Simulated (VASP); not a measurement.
# Si (I4/mmm) in VASP: a series of runs, part 2 of 2

VASP 6.6.1. The steps go on from the part before.

**3. Single point, RPBE**

This run uses another cell than the first one, of 13.98 Å³/atom, 0.989 times its volume.

The input, INCAR:

```
ALGO = Normal ; EDIFF = 1E-6
ENCUT = 520 ; GGA = RP
ISIF = 2 ; ISMEAR = -1
LASPH = T ; LCHARG = F
LREAL = F ; LWAVE = F
NBANDS = 8 ; NELM = 60
PREC = Accurate ; SIGMA = 0.05
```

The input, KPOINTS:

```
k-points
0
Gamma
  13 13 13
```

The input, POSCAR:

```
Si
1.0
   -1.6269149300      1.6269149300      1.3203298500
    1.6269149300     -1.6269149300      1.3203298500
    1.6269149300      1.6269149300     -1.3203298500
Si
1
Direct
    0.0000000000      0.0000000000      0.0000000000
```

Potentials or basis: VASP PAW PBE potentials, release 64 (Si).

Launch:

```
> cat potpaw_PBE.64/Si/POTCAR > POTCAR
> mpirun -np 1 vasp_std > vasp.out
```

OUTCAR:

```text
EDIFF = 1E-6
   ENCUT = 520
   GGA = RP
   ISIF = 2
   ISMEAR = -1
   LASPH = T
   LREAL = F
   NELM = 60
   PREC = Accurate

 ion  position               nearest neighbor table
   1  0.000  0.000  0.000-

  LATTYP: Found a body centered tetragonal cell.
 ALAT       =     3.2538298600
 C/A-ratio  =     0.8115543263

  Lattice vectors:

 A1 = (  -1.6269149300,   1.6269149300,   1.3203298500)
 A2 = (   1.6269149300,  -1.6269149300,   1.3203298500)
 A3 = (   1.6269149300,   1.6269149300,  -1.3203298500)

Analysis of symmetry for initial positions (statically):
=====================================================================
 Subroutine PRICEL returns:
 Original cell was already a primitive cell.

 Routine SETGRP: Setting up the symmetry group for a
 body centered tetragonal supercell.

 Subroutine GETGRP returns: Found 16 space group operations
 (whereof 16 operations were pure point group operations)
 out of a pool of 16 trial point group operations.

The static configuration has the point symmetry D_4h.

Analysis of symmetry for dynamics (positions and initial velocities):
[... 158 lines left out ...]
 val. band max:       10.6085138679   @ k =   0.4615   0.1538   0.0769
 cond. band min:      10.6465998016   @ k =  -0.3846   0.0769   0.0000
 fundamental gap:      0.0380859337
 Fermi energy:        10.6393552246

 k-point     1 :       0.0000    0.0000    0.0000
  band No.  band energies     occupation
      1      -4.0919      2.00000
      2      20.1663      0.00000
      3      20.9015      0.00000
      4      20.9015      0.00000
      5      23.6158      0.00000
      6      24.7310      0.00000
      7      25.8495      0.00000
      8      25.8495      0.00000
[... 243 lines left out ...]
 k-point    24 :       0.4615    0.1538    0.0000
  band No.  band energies     occupation
      1       3.1517      2.00000
      2       6.7938      2.00000
      3      11.1559      0.00007
      4      16.2909      0.00000
      5      19.6240      0.00000
      6      24.1642      0.00000
      7      27.9236      0.00000
      8      34.1915      0.00000

 [... further k-points ...]

------------------------ aborting loop because EDIFF is reached ----------------------------------------

  FORCE on cell =-STRESS in cart. coord.  units (eV):
  Direction    XX          YY          ZZ          XY          YZ          ZX
  --------------------------------------------------------------------------------------
  -------------------------------------------------------------------------------------
  Total        0.4596013      0.4596013      0.2025198      0.0000000      0.0000000      0.0000000
  in kB       52.6768414     52.6768414     23.2116416      0.0000000      0.0000000      0.0000000
  external PRESSURE =      42.8551082 kB  Pullay stress =       0.0000000 kB

 VOLUME and BASIS-vectors are now :
 -----------------------------------------------------------------------------
  energy-cutoff  :      520.00
  volume of cell :       13.98
      direct lattice vectors                 reciprocal lattice vectors
    -1.626914930  1.626914930  1.320329850     0.000000000  0.307330144  0.378693249
     1.626914930 -1.626914930  1.320329850     0.307330144  0.000000000  0.378693249
     1.626914930  1.626914930 -1.320329850     0.307330144  0.307330144  0.000000000

 POSITION                                       TOTAL-FORCE (eV/Angst)
 -----------------------------------------------------------------------------------
      0.00000      0.00000      0.00000        -0.000000     -0.000000      0.000000
 -----------------------------------------------------------------------------------
    total drift:                                0.000000      0.000000     -0.000000

  FREE ENERGIE OF THE ION-ELECTRON SYSTEM (eV)
  ---------------------------------------------------
  free  energy   TOTEN  =        -4.6297393496 eV

  energy  without entropy=       -4.6248774709  energy(sigma->0) =       -4.62730841
```

Run time: 8.4 s. Hardware: 1 thread of Intel Xeon 6975P-C (Granite Rapids), shared host; peak memory 0.13 GiB.

Results:

* Free energy: -4.6297 eV
* Pressure: 4.3 GPa
* Band gap on the k mesh: zero (band 2 reaches 20.42 eV, above the bottom of band 3 at 7.10 eV)

Caveat: the PAW data sets were made with another functional, which shifts forces and pressure a little.

**4. Single point, revPBE**

This run uses another cell than the first one, of 13.98 Å³/atom, 0.989 times its volume.

The input, INCAR:

```
SYSTEM = Si
PREC = Accurate
ENCUT = 520
EDIFF = 1E-7
ISMEAR = -1
SIGMA = 0.05
LREAL = .False.
LASPH = .True.
NELM = 60
ALGO = Normal
ISIF = 2
LWAVE = .False.
LCHARG = .True.
GGA = RE
LELF = .True.
LVHAR = .True.
NBANDS = 8
```

The input, KPOINTS:

```
Automatic mesh
0
Gamma
  13 13 13
  0 0 0
```

POSCAR is that of step 3.

Launch:

```
> cat potpaw_PBE.64/Si/POTCAR > POTCAR
> mpirun -np 1 vasp_std > vasp.out
```

Run time: 11 s. Hardware: 1 thread of Intel Xeon 6975P-C (Granite Rapids), shared host; peak memory 0.13 GiB.

Results (log left out):

```
Free energy            : -4.6934 eV
Pressure               : 4.1 GPa
Band gap on the k mesh : zero (band 2 reaches 20.39 eV, above the bottom of band 3 at 7.09 eV)
```

Stress tensor (GPa, compression positive):
```
5.04 0.00 0.00
0.00 5.04 0.00
0.00 0.00 2.11
```

Levels at points of the mesh, in eV from the Fermi level:
```csv
k point,band 1,band 2,band 3,band 4,band 5
"(0.00, 0.00, 0.00)",-14.73,9.54,10.25,10.25,12.99
```

Caveat: the PAW data sets were made with another functional, which shifts forces and pressure a little.

**5. Overview**

```tsv
level	cell	gap on the mesh (eV)	pressure (GPa)
PBEsol	a = 2.673 Å, angles 103.5, 103.5, 122.3°, 1 atom	none	0.2
RPBE	a = 2.653 Å, angles 104.3, 104.3, 120.3°, 1 atom	none	4.3
revPBE	a = 2.653 Å, angles 104.3, 104.3, 120.3°, 1 atom	none	4.1
```

Alike in all rows: task single point; potentials or basis VASP PAW PBE potentials, release 64 (Si); no spin polarisation; k mesh 13 × 13 × 13; cutoff (eV) 520; smearing fermi-dirac 0.05 eV.

Caveats: the PAW data sets were made with another functional, which shifts forces and pressure a little.

Total energies depend on the potentials used, so only differences within one code and one set of settings carry meaning.
